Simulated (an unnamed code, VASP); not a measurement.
# Cross-check of Cu2O (Cuprite) between VASP and the unnamed code, part 2 of 3

One calculation is typed for both programs; each brings its own data sets. How far apart do they land? The cell is taken from a series of runs on this material, whose earlier steps may have relaxed, scaled, displaced or heated it; both programs get it as it stands.

VASP 6.6.1 and the unnamed code.

So far: Set-up; VASP: zone-centre phonons, PBE.

**2. VASP: zone-centre phonons, PBE (continued)**

Level of this step: PBE, no spin polarisation; plane waves and PAW (Cu, O) (VASP).

OUTCAR, selected parts (step 2):

```text
ion  position               nearest neighbor table
   1  0.250  0.250  0.250-   5 1.86   6 1.86
   2  0.250  0.750  0.750-   5 1.86   6 1.86
   3  0.750  0.750  0.250-   5 1.86   6 1.86
   4  0.750  0.250  0.750-   5 1.86   6 1.86
   5  0.000  0.000  0.000-   1 1.86   2 1.86   3 1.86   4 1.86
   6  0.500  0.500  0.500-   1 1.86   2 1.86   3 1.86   4 1.86

  LATTYP: Found a simple cubic cell.
 ALAT       =     4.2982976415

 Subroutine GETGRP returns: Found 48 space group operations
 (whereof 24 operations were pure point group operations)

The static configuration has the point symmetry T_d .
 The point group associated with its full space group is O_h .

 Found     35 irreducible k-points:

   k-points           NKPTS =     35   k-points in BZ     NKDIM =     35   number of bands    NBANDS=     34

   dimension x,y,z NGX =    36 NGY =   36 NGZ =   36
   dimension x,y,z NGXF=    72 NGYF=   72 NGZF=   72

   ENCUT  =  600.0 eV  44.10 Ry    6.64 a.u.   8.58  8.58  8.58*2*pi/ulx,y,z

   NELECT =      56.0000    total number of electrons

 k-points in reciprocal lattice and weights: Automatic mesh
   0.00000000  0.00000000  0.00000000       0.002
   0.12500000  0.00000000  0.00000000       0.012
   0.25000000  0.00000000  0.00000000       0.012
   0.37500000  0.00000000  0.00000000       0.012
   0.50000000  0.00000000  0.00000000       0.006
   0.12500000  0.12500000  0.00000000       0.023
   0.25000000  0.12500000  0.00000000       0.047
   0.37500000  0.12500000  0.00000000       0.047
   0.50000000  0.12500000  0.00000000       0.023
[...]
0.50000000  0.50000000  0.37500000       0.012
   0.50000000  0.50000000  0.50000000       0.002

 average (electrostatic) potential at core
       1 -66.2630       2 -66.2630       3 -66.2630       4 -66.2630       5 -72.1673
       6 -72.1673

  Total        0.3436459      0.3436459      0.3436459      0.0000000      0.0000000     -0.0000000
  in kB        6.9331765      6.9331765      6.9331765      0.0000000      0.0000000     -0.0000000
  external PRESSURE =       6.9331765 kB  Pullay stress =       0.0000000 kB

  energy-cutoff  :      600.00
  volume of cell :       79.41
[...]
2    -0.00000    -1.64597     0.00000
    3    -0.00000    -0.00000    -1.64597

 Eigenvectors and eigenvalues of the dynamical matrix
 ----------------------------------------------------

   1 f  =   18.492327 THz   116.190717 2PiTHz  616.837629 cm-1    76.478084 meV
             X         Y         Z           dx          dy          dz
      1.074574  1.074574  1.074574     0.200760    0.200415    0.180876
      1.074574  3.223723  3.223723     0.021466    0.017956   -0.001583
      3.223723  3.223723  1.074574     0.200760    0.200415   -0.180876
      3.223723  1.074574  3.223723     0.021466    0.017956    0.001583
      0.000000  0.000000  0.000000    -0.443160   -0.435473    0.000000
      2.149149  2.149149  2.149149    -0.443160   -0.435473    0.000000

   2 f  =   18.492327 THz   116.190717 2PiTHz  616.837629 cm-1    76.478084 meV
             X         Y         Z           dx          dy          dz
      1.074574  1.074574  1.074574    -0.127904   -0.127904   -0.155781
      1.074574  3.223723  3.223723     0.127904   -0.127904   -0.155781
      3.223723  3.223723  1.074574     0.127904    0.127904   -0.155781
      3.223723  1.074574  3.223723    -0.127904    0.127904   -0.155781
      0.000000  0.000000  0.000000     0.000000    0.000000    0.621311
      2.149149  2.149149  2.149149     0.000000    0.000000    0.621311

   3 f  =   18.492327 THz   116.190717 2PiTHz  616.837629 cm-1    76.478084 meV
             X         Y         Z           dx          dy          dz
      1.074574  1.074574  1.074574    -0.017956    0.021466    0.001583
      1.074574  3.223723  3.223723    -0.200415    0.200760    0.180876
      3.223723  3.223723  1.074574    -0.017956    0.021466   -0.001583
      3.223723  1.074574  3.223723    -0.200415    0.200760   -0.180876
      0.000000  0.000000  0.000000     0.435473   -0.443160    0.000000
      2.149149  2.149149  2.149149     0.435473   -0.443160    0.000000

   4 f  =   15.085669 THz    94.786056 2PiTHz  503.203763 cm-1    62.389287 meV
             X         Y         Z           dx          dy          dz
      1.074574  1.074574  1.074574     0.000000   -0.000000    0.000000
      1.074574  3.223723  3.223723    -0.000000    0.000000    0.000000
      3.223723  3.223723  1.074574    -0.000000   -0.000000    0.000000
      3.223723  1.074574  3.223723     0.000000    0.000000    0.000000
      0.000000  0.000000  0.000000     0.144584   -0.431787    0.540976
      2.149149  2.149149  2.149149    -0.144584    0.431787   -0.540976

   5 f  =   15.085669 THz    94.786056 2PiTHz  503.203763 cm-1    62.389287 meV
             X         Y         Z           dx          dy          dz
      1.074574  1.074574  1.074574     0.000000    0.000000    0.000000
      1.074574  3.223723  3.223723     0.000000   -0.000000    0.000000
      3.223723  3.223723  1.074574     0.000000    0.000000   -0.000000
      3.223723  1.074574  3.223723     0.000000   -0.000000    0.000000
      0.000000  0.000000  0.000000    -0.469533    0.344871    0.400753
      2.149149  2.149149  2.149149     0.469533   -0.344871   -0.400753

   6 f  =   15.085669 THz    94.786056 2PiTHz  503.203763 cm-1    62.389287 meV
             X         Y         Z           dx          dy          dz
      1.074574  1.074574  1.074574     0.000000    0.000000    0.000000
      1.074574  3.223723  3.223723     0.000000   -0.000000    0.000000
      3.223723  3.223723  1.074574     0.000000    0.000000   -0.000000
      3.223723  1.074574  3.223723     0.000000   -0.000000    0.000000
      0.000000  0.000000  0.000000    -0.508561   -0.441162   -0.216199
      2.149149  2.149149  2.149149     0.508561    0.441162    0.216199

   7 f  =   10.265522 THz    64.500176 2PiTHz  342.420952 cm-1    42.454768 meV
             X         Y         Z           dx          dy          dz
      1.074574  1.074574  1.074574    -0.288675   -0.288675   -0.288675
      1.074574  3.223723  3.223723    -0.288675    0.288675    0.288675
      3.223723  3.223723  1.074574     0.288675    0.288675   -0.288675
      3.223723  1.074574  3.223723     0.288675   -0.288675    0.288675
      0.000000  0.000000  0.000000     0.000000    0.000000   -0.000000
      2.149149  2.149149  2.149149    -0.000000    0.000000   -0.000000

   8 f  =    4.331671 THz    27.216692 2PiTHz  144.488992 cm-1    17.914344 meV
             X         Y         Z           dx          dy          dz
      1.074574  1.074574  1.074574    -0.407635    0.033004   -0.238345
      1.074574  3.223723  3.223723     0.385945   -0.086314   -0.357663
      3.223723  3.223723  1.074574    -0.240454    0.200185    0.268736
      3.223723  1.074574  3.223723     0.218764    0.080868    0.388054
      0.000000  0.000000  0.000000     0.043687   -0.229351   -0.061212
      2.149149  2.149149  2.149149     0.043687   -0.229351   -0.061212

   9 f  =    4.331671 THz    27.216692 2PiTHz  144.488992 cm-1    17.914344 meV
             X         Y         Z           dx          dy          dz
      1.074574  1.074574  1.074574    -0.181277   -0.078857    0.337339
      1.074574  3.223723  3.223723     0.112444   -0.457502   -0.041306
      3.223723  3.223723  1.074574     0.317758    0.420178   -0.246620
      3.223723  1.074574  3.223723    -0.386591    0.041533    0.132025
      0.000000  0.000000  0.000000     0.138638    0.075174   -0.182718
      2.149149  2.149149  2.149149     0.138638    0.075174   -0.182718

  10 f  =    4.331671 THz    27.216692 2PiTHz  144.488992 cm-1    17.914344 meV
             X         Y         Z           dx          dy          dz
      1.074574  1.074574  1.074574    -0.147794   -0.462129   -0.224200
      1.074574  3.223723  3.223723     0.243463    0.064134    0.302064
      3.223723  3.223723  1.074574     0.249165   -0.065171    0.296362
      3.223723  1.074574  3.223723    -0.153496    0.461093   -0.229901
      0.000000  0.000000  0.000000    -0.192687    0.002088   -0.145344
      2.149149  2.149149  2.149149    -0.192687    0.002088   -0.145344

  11 f  =    2.535507 THz    15.931060 2PiTHz   84.575407 cm-1    10.486009 meV
             X         Y         Z           dx          dy          dz
      1.074574  1.074574  1.074574    -0.019791    0.363033   -0.343242
      1.074574  3.223723  3.223723    -0.019791   -0.363033    0.343242
      3.223723  3.223723  1.074574     0.019791   -0.363033   -0.343242
      3.223723  1.074574  3.223723     0.019791    0.363033    0.343242
      0.000000  0.000000  0.000000     0.000000   -0.000000    0.000000
      2.149149  2.149149  2.149149    -0.000000   -0.000000    0.000000

  12 f  =    2.535507 THz    15.931060 2PiTHz   84.575407 cm-1    10.486009 meV
             X         Y         Z           dx          dy          dz
      1.074574  1.074574  1.074574    -0.407768    0.186745    0.221023
      1.074574  3.223723  3.223723    -0.407768   -0.186745   -0.221023
      3.223723  3.223723  1.074574     0.407768   -0.186745    0.221023
      3.223723  1.074574  3.223723     0.407768    0.186745   -0.221023
      0.000000  0.000000  0.000000    -0.000000    0.000000   -0.000000
      2.149149  2.149149  2.149149    -0.000000    0.000000    0.000000

  13 f  =    2.088746 THz    13.123980 2PiTHz   69.673078 cm-1     8.638357 meV
             X         Y         Z           dx          dy          dz
      1.074574  1.074574  1.074574     0.322439   -0.276436   -0.046004
      1.074574  3.223723  3.223723    -0.322439   -0.415313    0.092873
      3.223723  3.223723  1.074574    -0.369309    0.415313    0.046004
      3.223723  1.074574  3.223723     0.369309    0.276436   -0.092873
      0.000000  0.000000  0.000000    -0.000000   -0.000000   -0.000000
      2.149149  2.149149  2.149149    -0.000000   -0.000000   -0.000000
    [... 43 further lines ...]
      0.000000  0.000000  0.000000     0.156907    0.176338    0.000221
      2.149149  2.149149  2.149149     0.156907    0.176338    0.000221

 MACROSCOPIC STATIC DIELECTRIC TENSOR IONIC CONTRIBUTION
 ------------------------------------------------------
           0.858383     0.000000    -0.000000
           0.000000     0.858383    -0.000000
           0.000000    -0.000000     0.858383
 ------------------------------------------------------

 ELASTIC MODULI CONTR FROM IONIC RELAXATION (kBar)
 Direction    XX          YY          ZZ          XY          YZ          ZX
 --------------------------------------------------------------------------------
 XX          -0.0000      0.0000      0.0000      0.0000      0.0000     -0.0000
 YY           0.0000     -0.0000      0.0000      0.0000      0.0000      0.0000
 ZZ           0.0000      0.0000     -0.0000      0.0000      0.0000     -0.0000
 XY           0.0000      0.0000      0.0000   -576.0292     -0.0000     -0.0000
 YZ           0.0000      0.0000      0.0000      0.0000   -576.0292     -0.0000
 ZX          -0.0000      0.0000     -0.0000     -0.0000     -0.0000   -576.0292
 --------------------------------------------------------------------------------

 PIEZOELECTRIC TENSOR IONIC CONTR  for field in x, y, z        (C/m^2)
          XX          YY          ZZ          XY          YZ          ZX
  --------------------------------------------------------------------------------
  x     0.00000    -0.00000     0.00000    -0.00000    -0.00000     0.00000
  y     0.00000    -0.00000     0.00000     0.00000    -0.00000    -0.00000
  z    -0.00000     0.00000     0.00000    -0.00000     0.00000     0.00000
```

This run has no spin polarisation, so a moment on Cu, if there is one, isn't seen. With a direct gap this small, the dielectric response converges slowly with the mesh, so tensor and charges are uncertain; a mesh that holds the point of the least gap tends to give too large a tensor.

(Continued in part 3 of 3.)

[Lines on the potential files, build, host, timing and source positions are cut from VASP's logs without a mark.]

[Logs are printed without paths, hosts, clocks, repeated set-up lines and the standing remarks that a program may print on its own settings, such as how far it seeks lower states.]

[Hosts, paths, dates, database ids (printed as entryN), source tags and the programs' standing remarks are cut or masked in the printed files.]

[VASP runs that did not converge can be left out without a line of their own.]
